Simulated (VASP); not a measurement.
# Al2Pd (Fm-3m) in VASP: a series of runs, part 2 of 2

VASP 6.6.1.

## (3) Single point, r2SCAN

This run uses another cell than the first one, of 17.11 Å³/atom, 1.042 times its volume.

The input, POSCAR:

```
Al2Pd
1.0
    0.0000000000      2.9495360000      2.9495360000
    2.9495360000      0.0000000000      2.9495360000
    2.9495360000      2.9495360000      0.0000000000
Al Pd
2 1
Direct
    0.2500000000      0.2500000000      0.2500000000
    0.7500000000      0.7500000000      0.7500000000
    0.0000000000      0.0000000000      0.0000000000
```

The input, INCAR.step1:

```
SYSTEM = Al2Pd
PREC = Accurate
ENCUT = 520
ISMEAR = -1
SIGMA = 0.01
LREAL = .False.
LASPH = .True.
NELM = 100
NBANDS = 15
GGA = PE
ALGO = Normal
EDIFF = 1E-4
LWAVE = .True.
LCHARG = .False.
```

The input, INCAR.step2:

```
SYSTEM = Al2Pd
PREC = Accurate
ENCUT = 520
EDIFF = 1E-6
ISMEAR = -1
SIGMA = 0.01
LREAL = .False.
LASPH = .True.
NELM = 100
ALGO = Normal
ISIF = 2
LWAVE = .False.
LCHARG = .False.
METAGGA = R2SCAN
LMIXTAU = .True.
NBANDS = 15
ISTART = 1
```

The input, KPOINTS:

```
Automatic mesh
0
Gamma
  7 7 7
  0 0 0
```

Potentials or basis: VASP PAW PBE potentials, release 64 (Al, Pd).

On the command line:

```console
> cat potpaw_PBE.64/Al/POTCAR potpaw_PBE.64/Pd/POTCAR > POTCAR
> cp INCAR.step1 INCAR
> mpirun -np 1 vasp_std > vasp.out
> cp INCAR.step2 INCAR
> mpirun -np 1 vasp_std > vasp.out
```

OUTCAR:

```text
SYSTEM = Al2Pd
   PREC = Accurate
   ENCUT = 520
   EDIFF = 1E-6
   ISMEAR = -1
   LREAL = .False.
   LASPH = .True.
   NELM = 100
   ISIF = 2
   METAGGA = R2SCAN
   ISTART = 1

 ion  position               nearest neighbor table
   1  0.250  0.250  0.250-   3 2.55   3 2.55   3 2.55   3 2.55   2 2.95   2 2.95   2 2.95   2 2.95
                             2 2.95   2 2.95
   2  0.750  0.750  0.750-   3 2.55   3 2.55   3 2.55   3 2.55   1 2.95   1 2.95   1 2.95   1 2.95
                             1 2.95   1 2.95
   3  0.000  0.000  0.000-   2 2.55   2 2.55   2 2.55   1 2.55   2 2.55   1 2.55   1 2.55   1 2.55

  LATTYP: Found a face centered cubic cell.
 ALAT       =     5.8990720000

  Lattice vectors:

 A1 = (   0.0000000000,   2.9495360000,   2.9495360000)
 A2 = (   2.9495360000,   0.0000000000,   2.9495360000)
 A3 = (   2.9495360000,   2.9495360000,   0.0000000000)

Analysis of symmetry for initial positions (statically):
=====================================================================
 Subroutine PRICEL returns:
 Original cell was already a primitive cell.

 Routine SETGRP: Setting up the symmetry group for a
 face centered cubic supercell.

 Subroutine GETGRP returns: Found 48 space group operations
 (whereof 48 operations were pure point group operations)
 out of a pool of 48 trial point group operations.

The static configuration has the point symmetry O_h .

Analysis of symmetry for dynamics (positions and initial velocities):
=====================================================================
 Subroutine PRICEL returns:
 Original cell was already a primitive cell.

 Routine SETGRP: Setting up the symmetry group for a
 face centered cubic supercell.

 Subroutine GETGRP returns: Found 48 space group operations
 (whereof 48 operations were pure point group operations)
 out of a pool of 48 trial point group operations.

The dynamic configuration has the point symmetry O_h .

[... 123 lines left out ...]
   IVDW    =     0    specifies the selected vdW correction
   LEPSILON=     F    determine dielectric tensor
   LRPA    =     F    only Hartree local field effects (RPA)
 non-spin polarized calculation
  energy-cutoff  :      520.00
  volume of cell :       51.32
 maximum number of plane-waves:      1411
   NGX = 15   NGY = 15   NGZ = 15

 number of electron      16.0000003 magnetization

 Free energy of the ion-electron system (eV)
  ---------------------------------------------------
  ext. energy  EPLUGINS =         0.00000000
  ---------------------------------------------------
  free energy    TOTEN  =       -38.31609920 eV

  energy without entropy =      -38.31378062  energy(sigma->0) =      -38.31493991

 E-fermi :   7.5151     XC(G=0): -11.3716

 val. band max:        7.4928891947   @ k =  -0.2857   0.1429   0.0000
 cond. band min:       7.5248282846   @ k =  -0.4286   0.2857   0.1429
 fundamental gap:      0.0319390899
 Fermi energy:         7.5151167745

 k-point     1 :       0.0000    0.0000    0.0000
  band No.  band energies     occupation
      1      -2.4751      2.00000
      2       2.5071      2.00000
      3       2.5071      2.00000
      4       2.5071      2.00000
      5       3.6744      2.00000
      6       3.6744      2.00000
      7      11.4640      0.00000
      8      11.8135      0.00000
      9      11.8135      0.00000
     10      11.8135      0.00000
     11      12.3970      0.00000
     12      12.3970      0.00000
     13      12.3970      0.00000
     14      14.6623      0.00000
[... 329 lines left out ...]
      2       1.6137      2.00000
      3       2.3940      2.00000
      4       3.1725      2.00000
      5       3.5022      2.00000
      6       4.0328      2.00000
      7       4.5317      2.00000
      8       5.0558      2.00000
      9       6.6732      2.00000
     10      11.7436      0.00000
     11      13.4526      0.00000
     12      14.1913      0.00000
     13      15.4106      0.00000
     14      17.7070      0.00000
     15      19.6432      0.00000

------------------------ aborting loop because EDIFF is reached ----------------------------------------

  FORCE on cell =-STRESS in cart. coord.  units (eV):
  Direction    XX          YY          ZZ          XY          YZ          ZX
  --------------------------------------------------------------------------------------
  -------------------------------------------------------------------------------------
  Total        0.0687713      0.0687713      0.0687713     -0.0000000      0.0000000     -0.0000000
  in kB        2.1469726      2.1469726      2.1469726     -0.0000000      0.0000000     -0.0000000
  external PRESSURE =       2.1469726 kB  Pullay stress =       0.0000000 kB

 VOLUME and BASIS-vectors are now :
 -----------------------------------------------------------------------------
  energy-cutoff  :      520.00
  volume of cell :       51.32
      direct lattice vectors                 reciprocal lattice vectors
     0.000000000  2.949536000  2.949536000    -0.169518189  0.169518189  0.169518189
     2.949536000  0.000000000  2.949536000     0.169518189 -0.169518189  0.169518189
     2.949536000  2.949536000  0.000000000     0.169518189  0.169518189 -0.169518189

 POSITION                                       TOTAL-FORCE (eV/Angst)
 -----------------------------------------------------------------------------------
      1.47477      1.47477      1.47477        -0.000000      0.000000      0.000000
      4.42430      4.42430      4.42430         0.000000     -0.000000      0.000000
      0.00000      0.00000      0.00000        -0.000000      0.000000     -0.000000
 -----------------------------------------------------------------------------------
    total drift:                                0.000000     -0.000000      0.000000

  FREE ENERGIE OF THE ION-ELECTRON SYSTEM (eV)
  ---------------------------------------------------
  free  energy   TOTEN  =       -38.3160991990 eV

  energy  without entropy=      -38.3137806235  energy(sigma->0) =      -38.31493991
```

It took 40 s on 1 thread of Intel Xeon Platinum 8488C (Sapphire Rapids), shared host; peak memory 0.18 GiB.

What came out:

```
Free energy            : -38.3161 eV
Pressure               : 0.2 GPa
Band gap on the k mesh : none (metal or under the smearing width)
```

Levels at points of the mesh, in eV from the Fermi level:
```tsv
k point	band 5	band 6	band 7	band 8	band 9	band 10	band 11	band 12
(0.00, 0.00, 0.00)	-3.84	-3.84	3.95	4.30	4.30	4.30	4.88	4.88
```

Caveat: the PAW data sets were made with another functional, which shifts forces and pressure a little.

## (4) Single point, r2SCAN

This run uses another cell than the first one, of 17.79 Å³/atom, 1.083 times its volume.

The input, POSCAR:

```
Al2Pd
1.0
    0.0000000000      2.9883501353      2.9883501353
    2.9883501353      0.0000000000      2.9883501353
    2.9883501353      2.9883501353      0.0000000000
Al Pd
2 1
Direct
    0.2500000000      0.2500000000      0.2500000000
    0.7500000000      0.7500000000      0.7500000000
    0.0000000000      0.0000000000      0.0000000000
```

The input, INCAR.step1:

```
PREC     = Accurate       # precision mode
ENCUT    = 520            # plane-wave cutoff, eV
ISMEAR   = -1             # smearing method
SIGMA    = 0.01           # smearing width, eV
LREAL    = F              # projectors in reciprocal space
LASPH    = T              # aspherical terms in the spheres
NELM     = 60             # most SCF steps
NBANDS   = 15             # bands
GGA      = PE             # functional
ALGO     = Normal         # electronic algorithm
EDIFF    = 1E-4           # SCF threshold, eV
LWAVE    = T              # write WAVECAR
LCHARG   = F              # write CHGCAR
```

The input, INCAR.step2:

```
PREC     = Accurate       # precision mode
ENCUT    = 520            # plane-wave cutoff, eV
EDIFF    = 1E-7           # SCF threshold, eV
ISMEAR   = -1             # smearing method
SIGMA    = 0.01           # smearing width, eV
LREAL    = F              # projectors in reciprocal space
LASPH    = T              # aspherical terms in the spheres
NELM     = 60             # most SCF steps
ALGO     = Normal         # electronic algorithm
ISIF     = 2              # what is computed and relaxed
LWAVE    = F              # write WAVECAR
LCHARG   = F              # write CHGCAR
METAGGA  = R2SCAN         # meta-GGA
LMIXTAU  = T            
NBANDS   = 15             # bands
ISTART   = 1
```

The input, KPOINTS:

```
regular mesh
0
Gamma
  7 7 7
```

On the command line:

```console
> cat potpaw_PBE.64/Al/POTCAR potpaw_PBE.64/Pd/POTCAR > POTCAR
> cp INCAR.step1 INCAR
> mpirun -np 1 vasp_std > vasp.out
> cp INCAR.step2 INCAR
> mpirun -np 1 vasp_std > vasp.out
```

It took 46 s on 1 thread of Intel Xeon Platinum 8488C (Sapphire Rapids), shared host; peak memory 0.19 GiB.

It converged, with:

* Free energy: -38.2897 eV
* Pressure: -4.2 GPa
* Band gap on the k mesh: none (metal or under the smearing width)

Levels at points of the mesh, in eV from the Fermi level:
```
           k point  band 4  band 5  band 6  band 7  band 8  band 9  band 10  band 11  band 12  band 13
(0.00, 0.00, 0.00)   -4.80   -3.68   -3.68    3.60    4.27    4.27     4.27     4.69     4.69     4.69
```

Caveat: the PAW data sets were made with another functional, which shifts forces and pressure a little.

## (5) Single point, r2SCAN

This run uses another cell than the first one, of 18.48 Å³/atom, 1.125 times its volume.

The input, POSCAR:

```
Al2Pd
1.0
    0.0000000000      3.0261813683      3.0261813683
    3.0261813683      0.0000000000      3.0261813683
    3.0261813683      3.0261813683      0.0000000000
Al Pd
2 1
Direct
    0.2500000000      0.2500000000      0.2500000000
    0.7500000000      0.7500000000      0.7500000000
    0.0000000000      0.0000000000      0.0000000000
```

The input, INCAR.step1:

```
SYSTEM = Al2Pd
  PREC = Accurate
  ENCUT = 520
  ISMEAR = -1
  SIGMA = 0.01
  LREAL = .FALSE.
  LASPH = .TRUE.
  NELM = 60
  NBANDS = 15
  GGA = PE
  ALGO = Normal
  EDIFF = 1E-4
  LWAVE = .TRUE.
  LCHARG = .FALSE.
```

The input, INCAR.step2:

```
SYSTEM = Al2Pd
  PREC = Accurate
  ENCUT = 520
  EDIFF = 1E-6
  ISMEAR = -1
  SIGMA = 0.01
  LREAL = .FALSE.
  LASPH = .TRUE.
  NELM = 60
  ALGO = Normal
  ISIF = 2
  LWAVE = .FALSE.
  LCHARG = .FALSE.
  METAGGA = R2SCAN
  LMIXTAU = .TRUE.
  NBANDS = 15
  ISTART = 1
```

The input, KPOINTS:

```
regular mesh
0
G
  7 7 7
  0 0 0
```

On the command line:

```console
> cat potpaw_PBE.64/Al/POTCAR potpaw_PBE.64/Pd/POTCAR > POTCAR
> cp INCAR.step1 INCAR
> mpirun -np 1 vasp_std > vasp.out
> cp INCAR.step2 INCAR
> mpirun -np 1 vasp_std > vasp.out
```

It took 44 s on 1 thread of Intel Xeon Platinum 8488C (Sapphire Rapids), shared host; peak memory 0.18 GiB.

Results (log left out):

```
Free energy            : -38.2130 eV
Pressure               : -7.7 GPa
Band gap on the k mesh : none (metal or under the smearing width)
```

Levels at points of the mesh, in eV from the Fermi level:
```
           k point  band 6  band 7  band 8  band 9  band 10  band 11
(0.00, 0.00, 0.00)   -3.52    3.28    4.24    4.24     4.24     4.51
```

Caveat: the PAW data sets were made with another functional, which shifts forces and pressure a little.

## (6) Single point, r2SCAN

This run uses another cell than the first one, of 19.16 Å³/atom, 1.167 times its volume.

The input, POSCAR:

```
Al2Pd
1.0
    0.0000000000      3.0630896566      3.0630896566
    3.0630896566      0.0000000000      3.0630896566
    3.0630896566      3.0630896566      0.0000000000
Al Pd
2 1
Direct
    0.2500000000      0.2500000000      0.2500000000
    0.7500000000      0.7500000000      0.7500000000
    0.0000000000      0.0000000000      0.0000000000
```

The input, INCAR.step1:

```
  ALGO = Normal
  EDIFF = 1E-4
  ENCUT = 520
  GGA = PE
  ISMEAR = -1
  LASPH = T
  LCHARG = F
  LREAL = F
  LWAVE = T
  NBANDS = 15
  NELM = 60
  PREC = Accurate
  SIGMA = 0.01
```

The input, INCAR.step2:

```
  ALGO = Normal
  EDIFF = 1E-6
  ENCUT = 520
  ISIF = 2
  ISMEAR = -1
  ISTART = 1
  LASPH = T
  LCHARG = F
  LMIXTAU = T
  LREAL = F
  LWAVE = F
  METAGGA = R2SCAN
  NBANDS = 15
  NELM = 60
  PREC = Accurate
  SIGMA = 0.01
```

The input, KPOINTS:

```
k-points
0
Gamma
  7 7 7
```

Potentials or basis: VASP PAW PBE potentials, release 64 (Al, Pd).

On the command line:

```console
> cat potpaw_PBE.64/Al/POTCAR potpaw_PBE.64/Pd/POTCAR > POTCAR
> cp INCAR.step1 INCAR
> mpirun -np 1 vasp_std > vasp.out
> cp INCAR.step2 INCAR
> mpirun -np 1 vasp_std > vasp.out
```

Wall time 39 s (1 thread of Intel Xeon Platinum 8488C (Sapphire Rapids), shared host); peak memory 0.19 GiB.

The run converged. Its results:

```yaml
Free_energy: -38.0959 eV
Pressure: -10.5 GPa
Band_gap_on_the_k_mesh: none (metal or under the smearing width)
```

Levels at points of the mesh, in eV from the Fermi level:
```
           k point  band 5  band 6  band 7  band 8  band 9  band 10  band 11  band 12
(0.00, 0.00, 0.00)   -3.39   -3.39    2.97    4.20    4.20     4.20     4.35     4.35
```

Caveat: the PAW data sets were made with another functional, which shifts forces and pressure a little.

## (7) Summary

| cell | gap on the mesh (eV) | pressure (GPa) |
| --- | --- | --- |
| Fm-3m, 16.42 Å³/atom | none | 5.7 |
| Fm-3m, 17.11 Å³/atom | none | 0.2 |
| Fm-3m, 17.79 Å³/atom | none | -4.2 |
| Fm-3m, 18.48 Å³/atom | none | -7.7 |
| Fm-3m, 19.16 Å³/atom | none | -10.5 |

Alike in all rows: task single point; level r2SCAN; potentials or basis VASP PAW PBE potentials, release 64 (Al, Pd); no spin polarisation; k mesh 7 × 7 × 7; cutoff (eV) 520; smearing fermi-dirac 0.01 eV.

Every run on the cell as given and a fine mesh finds a metal.

Caveats: the PAW data sets were made with another functional, which shifts forces and pressure a little.

Absolute energies hang on the potentials; compare differences alone.
